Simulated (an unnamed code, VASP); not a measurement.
# Mo32H (interstitial H in bcc Mo, hop from a tetrahedral to the next tetrahedral site): VASP beside the unnamed code

Aim: how closely do two programs agree when they are given the same cell, functional and k mesh? Of the first pair: The structure shown is the start of the unnamed-code relaxation below; VASP solves that cell, so the two are compared at the walk's first step.

Main program and level: unnamed code; plane waves, with VASP 6.6.1 beside it; LDA.

### Step 1. The structure

The cell holds 33 atoms: 32 Mo and 1 H. Cell: a = 8.802 Å, b = 8.802 Å, c = 8.802 Å, α = 60.0°, β = 60.0°, γ = 60.0°. It derives from Mo (Mo (Im-3m)). Nearest the centre at fractional (0.312, 0.438, 0.562): H33 at 1.10 Å, Mo29 at 1.74 Å, Mo4 at 1.74 Å, Mo14 at 1.74 Å, Mo7 at 1.74 Å, Mo11 at 2.81 Å, Mo22 at 2.81 Å, Mo13 at 2.81 Å.

### Step 2. The unnamed code: relaxation, LDA

The unnamed code runs on its default PAW (the set named soft_2) files.

The two programs are compared at the cell with which this relaxation starts, whose forces are those of its first step.

File input.yaml:

```yaml
relax:
  f_tol: 0.02
  max_steps: 80
  escape_saddle: false
crystal:
  lattice:
    - [0.0, 6.22417185, 6.22417185]
    - [6.22417185, 0.0, 6.22417185]
    - [6.22417185, 6.22417185, 0.0]
  atoms:
    - { symbol: Mo, position: [0.0, 0.0, 0.0] }
    - { symbol: Mo, position: [0.125, 0.125, 0.125] }
    - { symbol: Mo, position: [0.25, 0.25, 0.25] }
    - { symbol: Mo, position: [0.375, 0.375, 0.375] }
    - { symbol: Mo, position: [0.0, 0.0, 0.5] }
    - { symbol: Mo, position: [0.125, 0.125, 0.625] }
    - { symbol: Mo, position: [0.25, 0.25, 0.75] }
    - { symbol: Mo, position: [0.375, 0.375, 0.875] }
    - { symbol: Mo, position: [0.0, 0.5, 0.0] }
    - { symbol: Mo, position: [0.125, 0.625, 0.125] }
    - { symbol: Mo, position: [0.25, 0.75, 0.25] }
    - { symbol: Mo, position: [0.375, 0.875, 0.375] }
    - { symbol: Mo, position: [0.0, 0.5, 0.5] }
    - { symbol: Mo, position: [0.125, 0.625, 0.625] }
    - { symbol: Mo, position: [0.25, 0.75, 0.75] }
    - { symbol: Mo, position: [0.375, 0.875, 0.875] }
    - { symbol: Mo, position: [0.5, 0.0, 0.0] }
    - { symbol: Mo, position: [0.625, 0.125, 0.125] }
    - { symbol: Mo, position: [0.75, 0.25, 0.25] }
    - { symbol: Mo, position: [0.875, 0.375, 0.375] }
    - { symbol: Mo, position: [0.5, 0.0, 0.5] }
    - { symbol: Mo, position: [0.625, 0.125, 0.625] }
    - { symbol: Mo, position: [0.75, 0.25, 0.75] }
    - { symbol: Mo, position: [0.875, 0.375, 0.875] }
    - { symbol: Mo, position: [0.5, 0.5, 0.0] }
    - { symbol: Mo, position: [0.625, 0.625, 0.125] }
    - { symbol: Mo, position: [0.75, 0.75, 0.25] }
    - { symbol: Mo, position: [0.875, 0.875, 0.375] }
    - { symbol: Mo, position: [0.5, 0.5, 0.5] }
    - { symbol: Mo, position: [0.625, 0.625, 0.625] }
    - { symbol: Mo, position: [0.75, 0.75, 0.75] }
    - { symbol: Mo, position: [0.875, 0.875, 0.875] }
    - { symbol: H, position: [0.1875, 0.4375, 0.5625] }
basis:
  ecutwfc: 420
  xc_grid: 2
hamiltonian:
  xc: lda
kpoints:
  mp_grid: { grid: [4, 4, 4] }
scf:
  occupations: { method: methfessel_paxton, width: 0.1 }
  max_iter: 120
output:
  forces: true
checkpoint:
  write: "../end.run"
  compress: false
  write_wavefunctions: true
  write_every: 100000
```

On the command line:

```
> dft run input.yaml --threads 4 --pin off --max-ram 14131MiB --backend cpu --events-out ev --progress --plain --runs-dir out
```

Numbers of over 12 decimals in the logs are rounded to 6 here.

The program printed:

```text
Engine: dft, aarch64-unknown-linux-gnu
Pseudopotentials: kind: paw
Pseudopotential: Mo, paw, valence charge 14, recommended cutoff 420 eV (normal), Mo.paw
Pseudopotential: H, paw, valence charge 1, recommended cutoff 420 eV (normal), H.paw
Functional definition: SPW92
  exchange = slater_x
  correlation = pw_c
Crystal: 33 atoms, lattice volume = 482.253 Å³
Basis set: ecut = 420 eV, 9409 PW (Γ), exchange–correlation on 120×120×120 points (8 copies of the dense FFT grid, shifted against one another)
Bands: 270, of which v1, the nominal top of the filled ones, is band 225 counted from 1 (224 counted from 0)
Symmetry: 8 space group operations
Space group: I-42m (ITA 121), of the structure as read, at distance tolerance 7.8e-5 Å
k-points: 13 of 64 (time reversal used)
Non-local potential: Mo, projectors of the file, l = 0: 3, l = 1: 2, l = 2: 2, l = 3: 1
Non-local potential: H, projectors of the file, l = 0: 2, l = 1: 1
PAW form: soft (Blöchl's): semilocal exchange-correlation on the pseudo side does not see the compensation charge
PAW frozen core: Mo, regenerated for the run's functional, and the local potential with it (the file was generated under x = pbe(κ = 0.804, μ = 0.219515), c = pbe(β = 0.066725))
PAW one-centre angular grid: Mo, 590 points (default); XC on 64 Gauss nodes
PAW one-centre angular grid: H, 110 points (default); XC on 64 Gauss nodes
Initial density: superposition of atomic densities (neutral atoms: chi_scale 0, normalization atom), corrected by the library's trained network
Initial wavefunctions: pseudopotential atomic-orbital guess
Functional: x = slater, c = lda
SCF iter   1: F=—  HF=-154986.241775 eV  |F-HF|=—  |Δ(HF+E_count)|=         —  Δρ=8.02e-3  dr2=2.55e-1  ethr=1.77e-3  ⟨swp⟩=4.6  Hψ=11550  notcnv=0
preconditioner: auto → Kerker (q_TF=auto, 2.696 Å⁻¹)  [metal: Δε(μ)=0.002 eV  Ē_g=4.452 eV  σ=0.100 eV  W_gap=0.01  n_scr=168 (ndim 8)  ℏωp=23.5 eV  f_vac=0.000  D(μ)=24.38/eV (n_scr^D=228)]
SCF iter   2: F=—  HF=-154986.225786 eV  |F-HF|=—  |Δ(HF+E_count)|=   1.60e-2  S|Δr|=    0.00e0  Δρ=4.40e-3  dr2=7.09e-2  ethr=5.69e-5  ⟨swp⟩=1.0  Hψ=4043  notcnv=0
SCF iter   3: F=—  HF=-154986.216963 eV  |F-HF|=—  |Δ(HF+E_count)|=   8.82e-3  S|Δr|=    0.00e0  Δρ=2.53e-4  dr2=5.90e-4  ethr=1.58e-5  ⟨swp⟩=2.0  Hψ=3851  notcnv=0
SCF iter   4: F=—  HF=-154986.214754 eV  |F-HF|=—  |Δ(HF+E_count)|=   2.21e-3  S|Δr|=    0.00e0  Δρ=8.62e-5  dr2=8.79e-5  ethr=1.31e-7  ⟨swp⟩=2.0  Hψ=4370  notcnv=0
SCF iter   5: F=-154986.214740 eV  HF=-154986.214742 eV  |F-HF|=2.24e-6  |Δ(HF+E_count)|=   1.17e-5  S|Δr|=    0.00e0  Δρ=1.64e-5  dr2=2.66e-6  ethr=2.23e-9  ⟨swp⟩=2.8  Hψ=11310  notcnv=0
SCF 1 converged in 5 iterations: F = -154986.214740 eV  dr2 = 2.66e-6
  greatest PAW one-centre occupation: 0.999 electrons in one spin orbital (limit 2), on the Mo atom at site 13 (counted from 0), in its partial waves of l = 0
relax step   1: F+E_penalty+E_count = -154986.21473968 eV  Δ(F+E_penalty+E_count) = +0.000e0 eV  max|allowed force component| = 1.695e0 eV/Å  Δτ_max = 0.0000 Å  (5 SCF iters, dr2 threshold 1.00e-5 eV, accepted)
Initial density: handed on by an earlier stage of this run
Initial wavefunctions: those handed on with the density
iter 1 solved again at ethr=3.16e-4 eV; its pass at ethr=3.10e-3 eV (dr2=1.42e0 eV) is discarded
SCF iter   1: F=—  HF=-154986.558809 eV  |F-HF|=—  |Δ(HF+E_count)|=         —  Δρ=1.14e-2  dr2=1.40e0  ethr=3.16e-4  ⟨swp⟩=1.2  Hψ=12590  notcnv=0  defer=319
preconditioner: auto → Kerker (q_TF=auto, 2.696 Å⁻¹)  [metal: Δε(μ)=0.005 eV  Ē_g=4.441 eV  σ=0.100 eV  W_gap=0.04  n_scr=168 (ndim 8)  ℏωp=23.5 eV  f_vac=0.000  D(μ)=26.88/eV (n_scr^D=258)]
SCF iter   2: F=—  HF=-154986.463730 eV  |F-HF|=—  |Δ(HF+E_count)|=   9.51e-2  S|Δr|=    0.00e0  Δρ=6.25e-3  dr2=4.46e-1  ethr=3.11e-4  ⟨swp⟩=1.3  Hψ=3146  notcnv=0  defer=319
SCF iter   3: F=—  HF=-154986.415724 eV  |F-HF|=—  |Δ(HF+E_count)|=   4.80e-2  S|Δr|=    0.00e0  Δρ=7.50e-4  dr2=5.90e-3  ethr=9.93e-5  ⟨swp⟩=2.0  Hψ=4722  notcnv=0  defer=317
SCF iter   4: F=—  HF=-154986.412256 eV  |F-HF|=—  |Δ(HF+E_count)|=   3.47e-3  S|Δr|=    0.00e0  Δρ=1.59e-4  dr2=3.74e-4  ethr=1.31e-6  ⟨swp⟩=2.5  Hψ=4550  notcnv=0  defer=317
SCF iter   5: F=-154986.412203 eV  HF=-154986.412210 eV  |F-HF|=6.95e-6  |Δ(HF+E_count)|=   4.59e-5  S|Δr|=    0.00e0  Δρ=4.39e-5  dr2=1.02e-5  ethr=2.23e-8  ⟨swp⟩=3.4  Hψ=11351  notcnv=0
SCF 2 converged in 5 iterations: F = -154986.412203 eV  dr2 = 1.02e-5
  greatest PAW one-centre occupation: 0.999 electrons in one spin orbital (limit 2), on the Mo atom at site 29 (counted from 0), in its partial waves of l = 0
relax step   2: F+E_penalty+E_count = -154986.41220280 eV  Δ(F+E_penalty+E_count) = -1.975e-1 eV  max|allowed force component| = 6.429e-1 eV/Å  Δτ_max = 0.1113 Å  (5 SCF iters, dr2 threshold 1.00e-4 eV, accepted)
[...]
k-point 2: bands = [... 221 lower, 21.1990, 21.5127, 21.5741, 21.8246, 21.8411, 21.8884, 21.9054, 21.9061, ... 41 higher]
  k-point 12: bands = [... 221 lower, 21.2345, 21.2607, 21.2705, 21.6853, 21.7811, 22.0174, 22.0174, 22.0222, ... 41 higher]
--- Relaxed structure (8 steps of the walk, 7 accepted, 0 SCFs on fresh bases) ---
  F+E_penalty+E_count = -154986.51542796 eV   max|allowed force component| = 2.920e-3 eV/Å
  atoms:
    - { symbol: Mo, position: [-0.000893372, -0.00112784, 0.00112784] }
    - { symbol: Mo, position: [0.124892, 0.124526, 0.126698] }
    - { symbol: Mo, position: [0.249324, 0.249393, 0.250251] }
    - { symbol: Mo, position: [0.384059, 0.373222, 0.365941] }
    - { symbol: Mo, position: [-0.00111637, 0.00169843, 0.499892] }
    - { symbol: Mo, position: [0.125480, 0.124403, 0.624520] }
    - { symbol: Mo, position: [0.251778, 0.240941, 0.759059] }
    - { symbol: Mo, position: [0.375607, 0.375676, 0.874749] }
    - { symbol: Mo, position: [-0.000607121, 0.499324, 0.00103223] }
    - { symbol: Mo, position: [0.125676, 0.625607, 0.123968] }
    - { symbol: Mo, position: [0.249520, 0.750597, 0.249403] }
    - { symbol: Mo, position: [0.375893, 0.876128, 0.374107] }
    - { symbol: Mo, position: [-0.00905901, 0.501778, 0.498222] }
    - { symbol: Mo, position: [0.123222, 0.634059, 0.626778] }
    - { symbol: Mo, position: [0.250108, 0.750474, 0.751116] }
    - { symbol: Mo, position: [0.376116, 0.873302, 0.875474] }
    - { symbol: Mo, position: [0.499363, -0.00147368, 0.00147368] }
    - { symbol: Mo, position: [0.626474, 0.125637, 0.123526] }
    - { symbol: Mo, position: [0.751698, 0.248884, 0.249526] }
    - { symbol: Mo, position: [0.874526, 0.374892, 0.373884] }
    - { symbol: Mo, position: [0.499749, -0.00103223, 0.500676] }
    - { symbol: Mo, position: [0.626032, 0.125251, 0.624324] }
    - { symbol: Mo, position: [0.748872, 0.249107, 0.750893] }
    - { symbol: Mo, position: [0.874403, 0.375480, 0.875597] }
    - { symbol: Mo, position: [0.500474, 0.500108, -0.00169843] }
    - { symbol: Mo, position: [0.626128, 0.625893, 0.123872] }
    - { symbol: Mo, position: [0.748526, 0.749363, 0.250637] }
    - { symbol: Mo, position: [0.875251, 0.876032, 0.374393] }
    - { symbol: Mo, position: [0.500597, 0.499520, 0.500480] }
    - { symbol: Mo, position: [0.623302, 0.626116, 0.625108] }
    - { symbol: Mo, position: [0.748968, 0.749749, 0.750607] }
    - { symbol: Mo, position: [0.875637, 0.876474, 0.874363] }
    - { symbol: H, position: [0.1875, 0.4375, 0.562500] }
```

Elapsed: 5.4 min, on 4 threads of Arm Neoverse V2, shared host; peak memory 3.7 GiB.

### Step 3. VASP: single point, LDA, start cell, pair 1

The same cell, functional (in two slightly different forms), mesh and smearing now go to VASP, with its own data sets.

Lines of VASP's logs that name or quote its potential files are left out.

File INCAR:

```
SYSTEM = Mo32H
PREC = Accurate
ENCUT = 400
EDIFF = 1E-06
NELM = 120
ISMEAR = 1
SIGMA = 0.1
LREAL = Auto
ALGO = Normal
GGA = PW92
NBANDS = 260
LASPH = .TRUE.
LORBIT = 11
LWAVE = .FALSE.
LCHARG = .FALSE.
ISIF = 2
GGA_COMPAT = .FALSE.
KPAR = 4
```

File POSCAR:

```
Mo32H
1.0
    0.0000000000      6.2241718489      6.2241718489
    6.2241718489      0.0000000000      6.2241718489
    6.2241718489      6.2241718489      0.0000000000
Mo H
32 1
Direct
    0.9999999568      0.9999999690      0.0000000553
    0.1249999659      0.1249999720      0.1250000523
    0.2499999659      0.2499999659      0.2500000523
    0.3749999690      0.3749999690      0.3750000492
    0.9999999629      0.9999999690      0.5000000553
    0.1249999659      0.1249999660      0.6250000523
    0.2499999659      0.2499999659      0.7500000584
    0.3749999690      0.3749999690      0.8750000553
    0.9999999598      0.4999999720      0.0000000583
    0.1249999629      0.6249999751      0.1250000493
    0.2499999629      0.7499999750      0.2500000493
    0.3749999720      0.8749999720      0.3750000462
    0.9999999598      0.4999999720      0.5000000523
    0.1249999629      0.6249999751      0.6250000553
    0.2499999629      0.7499999690      0.7500000553
    0.3749999659      0.8749999720      0.8750000523
    0.4999999659      0.9999999660      0.0000000583
    0.6249999689      0.1249999690      0.1250000493
    0.7499999629      0.2499999690      0.2500000553
    0.8749999659      0.3749999720      0.3750000523
    0.4999999659      0.9999999660      0.5000000523
    0.6249999689      0.1249999690      0.6250000553
    0.7499999629      0.2499999629      0.7500000614
    0.8749999599      0.3749999720      0.8750000583
    0.4999999629      0.4999999690      0.0000000553
    0.6249999659      0.6249999781      0.1250000523
    0.7499999599      0.7499999720      0.2500000523
    0.8749999629      0.8749999750      0.3750000492
    0.4999999689      0.4999999690      0.5000000553
    0.6249999659      0.6249999720      0.6250000523
    0.7499999599      0.7499999720      0.7500000584
    0.8749999629      0.8749999750      0.8750000553
    0.1874999644      0.4374999705      0.5625000538
```

File KPOINTS:

```
Automatic mesh
0
Gamma
4 4 4
0 0 0
```

The projector-augmented-wave data sets are Mo_sv and H (LDA family, release 64).

On the command line:

```
> mpirun -np 4 vasp_std
```

The program printed:

```text
[banner, memory and clock lines left out]
running    4 mpi-ranks, on    1 nodes
[...]
|                                                                             |
|               ----> ADVICE to this user running VASP <----                  |
|                                                                             |
|     You enforced a specific xc type in the INCAR file but a different       |
|     [... a line on the potential file left out ...]
|     I HOPE YOU KNOW WHAT YOU ARE DOING!                                     |
|                                                                             |

 LDA part: xc-table for (Slater(with rela. corr.)+PW92), standard interpolation
 POSCAR, INCAR and KPOINTS ok, starting setup
[...]
entering main loop
       N       E                     dE             d eps       ncg     rms          rms(c)
DAV:   1     0.565747424165E+04    0.56575E+04   -0.23667E+05  6832   0.152E+03
DAV:   2    -0.103257007722E+03   -0.57607E+04   -0.56362E+04  6916   0.558E+02
DAV:   3    -0.401278160235E+03   -0.29802E+03   -0.28570E+03  8992   0.112E+02
DAV:   4    -0.413444274073E+03   -0.12166E+02   -0.11868E+02  8088   0.159E+01
[...]
DAV:  14    -0.390470874631E+03    0.33113E-05   -0.98547E-05  8544   0.337E-02    0.251E-02
DAV:  15    -0.390470876154E+03   -0.15234E-05   -0.15796E-05  8536   0.133E-02    0.946E-03
DAV:  16    -0.390470875703E+03    0.45131E-06   -0.33727E-06  6000   0.724E-03
   1 F= -.39047088E+03 E0= -.39047099E+03  d E =0.339646E-03
```

OUTCAR, selected parts (step 3):

```text
  Total        7.0747526      7.0747526      5.1685433      0.0000000      0.0000000      0.0000000
  in kB       23.5042892     23.5042892     17.1713335      0.0000000      0.0000000      0.0000000
  external PRESSURE =      21.3933039 kB  Pullay stress =       0.0000000 kB

 POSITION                                       TOTAL-FORCE (eV/Angst)
 -----------------------------------------------------------------------------------
      6.22417      6.22417     12.44834         0.000000      0.005440      0.038642
      1.55604      1.55604      1.55604         0.054196      0.038419     -0.098967
      3.11209      3.11209      3.11209        -0.005324     -0.052344     -0.020147
      4.66813      4.66813      4.66813        -1.719712     -0.000000      0.867976
      9.33626      9.33626     12.44834         0.038419     -0.054196      0.098967
      4.66813      4.66813      1.55604        -0.231979     -0.000000     -0.282711
      6.22417      6.22417      3.11209         0.000000      1.719712     -0.867976
      7.78021      7.78021      4.66813         0.052344      0.005324      0.020147
      3.11209      6.22417      9.33626         0.005324      0.052344     -0.020147
      4.66813      1.55604      4.66813        -0.052344     -0.005324      0.020147
      6.22417      3.11209      6.22417         0.000000     -0.231979      0.282711
      7.78021      4.66813      7.78021         0.005440     -0.000000     -0.038642
      6.22417      9.33626      9.33626         0.000000     -1.719712     -0.867976
      7.78022      4.66813      4.66813         1.719712     -0.000000      0.867976
[...]
-----------------------------------------------------------------------------------
    total drift:                               -0.001369     -0.001407     -0.000116

  FREE ENERGIE OF THE ION-ELECTRON SYSTEM (eV)
  ---------------------------------------------------
  free  energy   TOTEN  =      -390.4708757030 eV

  energy  without entropy=     -390.4712153489  energy(sigma->0) =     -390.47098892

[... 2 further parts left out ...]
[key lines of the parts left out:]
E-fermi :  13.1358
```

This run has no spin polarisation. Its electron count is odd, so without a moment it is a metal by construction.

### Step 4. Comparison

Known differences besides the potentials themselves: the cutoff is 420 eV in the unnamed code and 400 eV in VASP (PREC = Accurate, projectors in real space); VASP's log shows a relativistic correction to its local exchange, the unnamed code's none. Total energies have different zeros and are not compared.

Forces on 7 of the 33 atoms, those with the largest forces and the largest differences (eV/Å; atoms numbered as in POSCAR):

| atom | unnamed code x, y, z | VASP x, y, z |
| --- | --- | --- |
| Mo4 | -1.695, 0.000, 0.858 | -1.720, 0.000, 0.868 |
| Mo6 | -0.232, 0.000, -0.280 | -0.232, 0.000, -0.283 |
| Mo7 | 0.000, 1.695, -0.858 | 0.000, 1.720, -0.868 |
| Mo11 | 0.000, -0.232, 0.280 | 0.000, -0.232, 0.283 |
| Mo13 | 0.000, -1.695, -0.858 | 0.000, -1.720, -0.868 |
| Mo14 | 1.695, 0.000, 0.858 | 1.720, 0.000, 0.868 |
| Mo29 | 0.000, 0.232, 0.280 | 0.000, 0.232, 0.283 |

The forces differ by 5.4 meV/Å r.m.s., which is 1.4 % of the r.m.s. force of 0.396 eV/Å (both taken over all components).

(Continued in part 2 of 2.)

[Lines on the potential files, build, host, timing and source positions are cut from VASP's logs without a mark.]

[Logs are printed without paths, hosts, clocks, repeated set-up lines and the standing remarks that a program may print on its own settings, such as how far it seeks lower states.]

[Hosts, paths, dates, database ids (printed as entryN), source tags and the programs' standing remarks are cut or masked in the printed files.]

[VASP runs that did not converge can be left out without a line of their own.]
